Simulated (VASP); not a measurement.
# RbYO3 (Pm-3m) in VASP: single point with PBEsol

Aim: the single point of RbYO3 with PBEsol.

Program: VASP 6.6.1. These are calculated values, not measurements. Logs are shortened: lines on timing, memory, paths and dates and some standing lists are left out, and cuts for length are marked.

## Step 1: Starting point

The structure is cubic, space group Pm-3m (No. 221). The conventional cell has a = 4.543 Å, b = 4.543 Å, c = 4.543 Å, α = 90.00°, β = 90.00°, γ = 90.00°. Around Rb (site symmetry m-3m) lie 12 O at 3.21 Å. Y (site symmetry m-3m) is surrounded by 6 O at 2.27 Å. O (site symmetry 4/mmm) has 2 Y at 2.27 Å as nearest neighbours.

The cell comes from a database or a generator and needn't be the stable form of this composition.

## Step 2: Single point, PBEsol

Contents of INCAR:

```
SYSTEM = RbYO3
PREC = Accurate ; ENCUT = 520
EDIFF = 1E-6 ; ISMEAR = -1
SIGMA = 0.1 ; LREAL = .FALSE.
LASPH = .TRUE. ; NELM = 60
ALGO = Normal ; ISIF = 2
LWAVE = .FALSE. ; LCHARG = .TRUE.
GGA = PS ; LELF = .TRUE.
LVHAR = .TRUE. ; NBANDS = 27
```

Contents of KPOINTS:

```
Automatic mesh
0
G
  5 5 5
  0 0 0
```

Contents of POSCAR:

```
RbYO3
1.0
    4.5430950000      0.0000000000      0.0000000000
    0.0000000000      4.5430950000      0.0000000000
    0.0000000000      0.0000000000      4.5430950000
Rb Y O
1 1 3
Direct
    0.0000000000      0.0000000000      0.0000000000
    0.5000000000      0.5000000000      0.5000000000
    0.5000000000      0.5000000000      0.0000000000
    0.5000000000      0.0000000000      0.5000000000
    0.0000000000      0.5000000000      0.5000000000
```

Potentials or basis: VASP PAW PBE potentials, release 64 (Rb_sv, Y_sv, O).

Started as:

```
$ cat potpaw_PBE.64/Rb_sv/POTCAR potpaw_PBE.64/Y_sv/POTCAR potpaw_PBE.64/O/POTCAR > POTCAR
$ mpirun -np 1 vasp_std > vasp.out
```

OUTCAR:

```text
SYSTEM = RbYO3
   PREC = Accurate
   ENCUT = 520
   EDIFF = 1E-6
   ISMEAR = -1
   LREAL = .FALSE.
   LASPH = .TRUE.
   NELM = 60
   ISIF = 2
   GGA = PS

 ion  position               nearest neighbor table
   1  0.000  0.000  0.000-   3 3.21   4 3.21   5 3.21   4 3.21   5 3.21   3 3.21   5 3.21   5 3.21
                             3 3.21   4 3.21   4 3.21   3 3.21   2 3.93   2 3.93   2 3.93   2 3.93
   2  0.500  0.500  0.500-   3 2.27   4 2.27   5 2.27   3 2.27   4 2.27   5 2.27   1 3.93   1 3.93
                             1 3.93   1 3.93   1 3.93   1 3.93   1 3.93   1 3.93
   3  0.500  0.500  0.000-   2 2.27   2 2.27   1 3.21   1 3.21   1 3.21   1 3.21
   4  0.500  0.000  0.500-   2 2.27   2 2.27   1 3.21   1 3.21   1 3.21   1 3.21
   5  0.000  0.500  0.500-   2 2.27   2 2.27   1 3.21   1 3.21   1 3.21   1 3.21

  LATTYP: Found a simple cubic cell.
 ALAT       =     4.5430950000

  Lattice vectors:

 A1 = (   4.5430950000,   0.0000000000,   0.0000000000)
 A2 = (   0.0000000000,   4.5430950000,   0.0000000000)
 A3 = (   0.0000000000,   0.0000000000,   4.5430950000)

Analysis of symmetry for initial positions (statically):
=====================================================================
 Subroutine PRICEL returns:
 Original cell was already a primitive cell.

 Routine SETGRP: Setting up the symmetry group for a
 simple cubic supercell.

 Subroutine GETGRP returns: Found 48 space group operations
[... 9 lines left out ...]

 Routine SETGRP: Setting up the symmetry group for a
 simple cubic supercell.

 Subroutine GETGRP returns: Found 48 space group operations
[... 11 lines left out ...]
                                     Primitive cell

  volume of cell :      93.7682

  direct lattice vectors                    reciprocal lattice vectors
     4.543095000  0.000000000  0.000000000     0.220114261  0.000000000  0.000000000
     0.000000000  4.543095000  0.000000000     0.000000000  0.220114261  0.000000000
     0.000000000  0.000000000  4.543095000     0.000000000  0.000000000  0.220114261

  length of vectors
     4.543095000  4.543095000  4.543095000     0.220114261  0.220114261  0.220114261

  position of ions in fractional coordinates (direct lattice)
     0.000000000  0.000000000  0.000000000
     0.500000000  0.500000000  0.500000000
     0.500000000  0.500000000  0.000000000
     0.500000000  0.000000000  0.500000000
     0.000000000  0.500000000  0.500000000

  ion indices of the primitive-cell ions
   primitive index   ion index
                 1           1
                 2           2
                 3           3
                 4           4
                 5           5

----------------------------------------------------------------------------------------

 KPOINTS: Automatic mesh

Automatic generation of k-mesh.
 Grid dimensions read from file:
 generate k-points for:    5    5    5

 Generating k-lattice:

  Cartesian coordinates                     Fractional coordinates (reciprocal lattice)
     0.044022852  0.000000000  0.000000000     0.200000000  0.000000000  0.000000000
     0.000000000  0.044022852  0.000000000     0.000000000  0.200000000  0.000000000
     0.000000000  0.000000000  0.044022852     0.000000000  0.000000000  0.200000000

  Length of vectors
     0.044022852  0.044022852  0.044022852

  Shift w.r.t. Gamma in fractional coordinates (k-lattice)
     0.000000000  0.000000000  0.000000000

 Subroutine IBZKPT returns following result:
 ===========================================

 Found     10 irreducible k-points:

 Following reciprocal coordinates:
            Coordinates               Weight
  0.000000  0.000000  0.000000      1.000000
  0.200000  0.000000  0.000000      6.000000
  0.400000  0.000000  0.000000      6.000000
  0.200000  0.200000  0.000000     12.000000
  0.400000  0.200000  0.000000     24.000000
  0.400000  0.400000  0.000000     12.000000
  0.200000  0.200000  0.200000      8.000000
  0.400000  0.200000  0.200000     24.000000
  0.400000  0.400000  0.200000     24.000000
  0.400000  0.400000  0.400000      8.000000
   k-points           NKPTS =     10   k-points in BZ     NKDIM =     10   number of bands    NBANDS=     27
   number of dos      NEDOS =    301   number of ions     NIONS =      5
   total plane-waves  NPLWV =  46656
   dimension x,y,z NGX =    36 NGY =   36 NGZ =   36
   dimension x,y,z NGXF=    72 NGYF=   72 NGZF=   72
   ions per type =               1   1   3
   NGX,Y,Z   is equivalent  to a cutoff of  13.17, 13.17, 13.17 a.u.
   NGXF,Y,Z  is equivalent  to a cutoff of  26.35, 26.35, 26.35 a.u.
 SYSTEM =  RbYO3
   PREC   = accura    normal or accurate (medium, high low for compatibility)
   ISTART =      0    job   : 0-new  1-cont  2-samecut
   ICHARG =      2    charge: 1-file 2-atom 10-const
   ISPIN  =      1    spin polarized calculation?
   LNONCOLLINEAR =      F non collinear calculations
   LSORBIT =      F    spin-orbit coupling
   LASPH  =      T    aspherical Exc in radial PAW
   ENCUT  =  520.0 eV  38.22 Ry    6.18 a.u.   8.45  8.45  8.45*2*pi/ulx,y,z
   NELM   =     60;   NELMIN=  2; NELMDL= -5     # of ELM steps
   EDIFF  = 0.1E-05   stopping-criterion for ELM
   LREAL  =      F    real-space projection
   EDIFFG = 0.1E-04   stopping-criterion for IOM
   NSW    =      0    number of steps for IOM
   IBRION =     -1    ionic relax: 0-MD 1-quasi-New 2-CG
   NFREE  =      0    steps in history (QN), initial steepest desc. (CG)
   ISIF   =      2    stress and relaxation
   ISYM   =      2    0-nonsym 1-usesym 2-fastsym
   POTIM  = 0.5000    time-step for ionic-motion
   TEBEG  =    0.0;   TEEND  =   0.0 temperature during run
   PSTRESS=    0.0 pullay stress
   NELECT =      38.0000    total number of electrons
   NUPDOWN=      -1.0000    fix difference up-down
   EMIN   =  10.00;   EMAX   =-10.00  energy-range for DOS
   EFERMI =   0.00;   METHOD = LEGACY
   ISMEAR =    -1;   SIGMA  =   0.10  broadening in eV -4-tet -1-fermi 0-gaus
   EFERMI_NEDOS =   21; number of points for ismear=-14 and -15
   IALGO  =     38    algorithm
   IMIX   =      4    mixing-type and parameters
     AMIX     =   0.40;   BMIX     =  1.00
     AMIX_MAG =   1.60;   BMIX_MAG =  1.00
  volume/ion in A,a.u.               =      18.75       126.56
  Fermi-wavevector in a.u.,A,eV,Ry     =   1.211484  2.289372 19.969169  1.467693
  Thomas-Fermi vector in A             =   2.346998
   LORBIT       =      0    0 simple, 1 ext, 2 COOP (PROOUT), +10 PAW based schemes
   GGA     = PS    functional components
   LHFCALC =     F    Hartree Fock is set to
   AEXX    =    0.0000 exact exchange contribution
   IVDW    =     0    specifies the selected vdW correction
   LEPSILON=     F    determine dielectric tensor
   LRPA    =     F    only Hartree local field effects (RPA)
 non-spin polarized calculation
  energy-cutoff  :      520.00
  volume of cell :       93.77
 maximum number of plane-waves:      2542
 NGX is ok and might be reduce to    36
   NGX = 17   NGY = 17   NGZ = 17

 number of electron      38.0000015 magnetization

 Free energy of the ion-electron system (eV)
  ---------------------------------------------------
  ext. energy  EPLUGINS =         0.00000000
  ---------------------------------------------------
  free energy    TOTEN  =       -32.61323208 eV

  energy without entropy =      -32.34042315  energy(sigma->0) =      -32.47682761

 E-fermi :  -0.9079     XC(G=0):  -9.3078

 val. band max:       -0.9157992080   @ k =   0.4000   0.0000   0.0000
 cond. band min:      -0.8690801569   @ k =   0.2000   0.0000   0.0000
 fundamental gap:      0.0467190511
 Fermi energy:        -0.9079306453

 k-point     1 :       0.0000    0.0000    0.0000
  band No.  band energies     occupation
      1     -39.8754      2.00000
      2     -24.7947      2.00000
      3     -20.0482      2.00000
      4     -20.0482      2.00000
      5     -20.0482      2.00000
      6     -16.3207      2.00000
[... 19 lines left out ...]
     26       6.5949      0.00000
     27       8.4183      0.00000

 k-point     2 :       0.2000    0.0000    0.0000
  band No.  band energies     occupation
      1     -39.8744      2.00000
      2     -24.7921      2.00000
      3     -20.2188      2.00000
      4     -20.0462      2.00000
      5     -20.0462      2.00000
      6     -16.2774      2.00000
[... 19 lines left out ...]
     26       6.9853      0.00000
     27       8.3840      0.00000

 k-point     3 :       0.4000    0.0000    0.0000
  band No.  band energies     occupation
      1     -39.8727      2.00000
      2     -24.7878      2.00000
      3     -20.4551      2.00000
      4     -20.0430      2.00000
      5     -20.0430      2.00000
      6     -16.2823      2.00000
[... 19 lines left out ...]
     26       7.6129      0.00000
     27       8.2277      0.00000

 k-point     4 :       0.2000    0.2000    0.0000
  band No.  band energies     occupation
      1     -39.8733      2.00000
      2     -24.7893      2.00000
      3     -20.2176      2.00000
      4     -20.2176      2.00000
      5     -20.0443      2.00000
      6     -16.2104      2.00000
[... 19 lines left out ...]
     26       7.3838      0.00000
     27       8.6940      0.00000

 k-point     5 :       0.4000    0.2000    0.0000
  band No.  band energies     occupation
      1     -39.8716      2.00000
      2     -24.7848      2.00000
      3     -20.4549      2.00000
      4     -20.2157      2.00000
      5     -20.0412      2.00000
      6     -16.2025      2.00000
[... 19 lines left out ...]
     26       8.0098      0.00000
     27       8.6896      0.00000

 k-point     6 :       0.4000    0.4000    0.0000
  band No.  band energies     occupation
      1     -39.8699      2.00000
      2     -24.7798      2.00000
      3     -20.4547      2.00000
      4     -20.4546      2.00000
      5     -20.0381      2.00000
      6     -16.1811      2.00000
[... 19 lines left out ...]
     26       8.9406      0.00000
     27       9.0000      0.00000

 k-point     7 :       0.2000    0.2000    0.2000
  band No.  band energies     occupation
      1     -39.8723      2.00000
      2     -24.7865      2.00000
      3     -20.2175      2.00000
      4     -20.2153      2.00000
      5     -20.2153      2.00000
      6     -15.9465      2.00000
[... 19 lines left out ...]
     26       7.6380      0.00000
     27       9.4147      0.00000

 k-point     8 :       0.4000    0.2000    0.2000
  band No.  band energies     occupation
      1     -39.8706      2.00000
      2     -24.7819      2.00000
      3     -20.4539      2.00000
      4     -20.2154      2.00000
      5     -20.2117      2.00000
      6     -15.9036      2.00000
[... 19 lines left out ...]
     26       8.1653      0.00000
     27       8.8655      0.00000

 k-point     9 :       0.4000    0.4000    0.2000
  band No.  band energies     occupation
      1     -39.8689      2.00000
      2     -24.7773      2.00000
      3     -20.4524      2.00000
      4     -20.4520      2.00000
      5     -20.2101      2.00000
      6     -15.8381      2.00000
[... 19 lines left out ...]
     26       8.5945      0.00000
     27       9.1267      0.00000

 k-point    10 :       0.4000    0.4000    0.4000
  band No.  band energies     occupation
      1     -39.8672      2.00000
      2     -24.7734      2.00000
      3     -20.4494      2.00000
      4     -20.4477      2.00000
      5     -20.4477      2.00000
      6     -15.3162      2.00000
[... 19 lines left out ...]
     26       7.8819      0.00000
     27       9.3589      0.00000

------------------------ aborting loop because EDIFF is reached ----------------------------------------

  FORCE on cell =-STRESS in cart. coord.  units (eV):
  Direction    XX          YY          ZZ          XY          YZ          ZX
  --------------------------------------------------------------------------------------
  -------------------------------------------------------------------------------------
  Total       -2.8490698     -2.8490698     -2.8490698      0.0000000      0.0000000     -0.0000000
  in kB      -48.6808573    -48.6808573    -48.6808573      0.0000000      0.0000000     -0.0000000
  external PRESSURE =     -48.6808573 kB  Pullay stress =       0.0000000 kB

 VOLUME and BASIS-vectors are now :
 -----------------------------------------------------------------------------
  energy-cutoff  :      520.00
  volume of cell :       93.77
      direct lattice vectors                 reciprocal lattice vectors
     4.543095000  0.000000000  0.000000000     0.220114261  0.000000000  0.000000000
     0.000000000  4.543095000  0.000000000     0.000000000  0.220114261  0.000000000
     0.000000000  0.000000000  4.543095000     0.000000000  0.000000000  0.220114261

 POSITION                                       TOTAL-FORCE (eV/Angst)
 -----------------------------------------------------------------------------------
      0.00000      0.00000      0.00000         0.000000      0.000000      0.000000
      2.27155      2.27155      2.27155         0.000000      0.000000      0.000000
      2.27155      2.27155      0.00000         0.000000      0.000000      0.000000
      2.27155      0.00000      2.27155         0.000000      0.000000      0.000000
      0.00000      2.27155      2.27155         0.000000      0.000000      0.000000
 -----------------------------------------------------------------------------------
    total drift:                                0.000000      0.000000      0.000000

  FREE ENERGIE OF THE ION-ELECTRON SYSTEM (eV)
  ---------------------------------------------------
  free  energy   TOTEN  =       -32.6132320788 eV

  energy  without entropy=      -32.3404231485  energy(sigma->0) =      -32.47682761
```

It took 14 s on 1 thread of Intel Xeon 6975P-C (Granite Rapids), shared host; peak memory 0.22 GiB.

Results:

```yaml
Free_energy: -32.6132 eV
Pressure: -4.9 GPa
Band_gap_on_the_k_mesh: none (metal or under the smearing width)
```

Levels at points of the mesh, in eV from the Fermi level:
```
           k point  band 16  band 17  band 18  band 19  band 20  band 21  band 22  band 23
(0.00, 0.00, 0.00)    -0.30    -0.30     0.08     0.08     0.08     5.45     5.88     5.88
```

Caveat: the PAW data sets were made with another functional, which shifts forces and pressure a little.
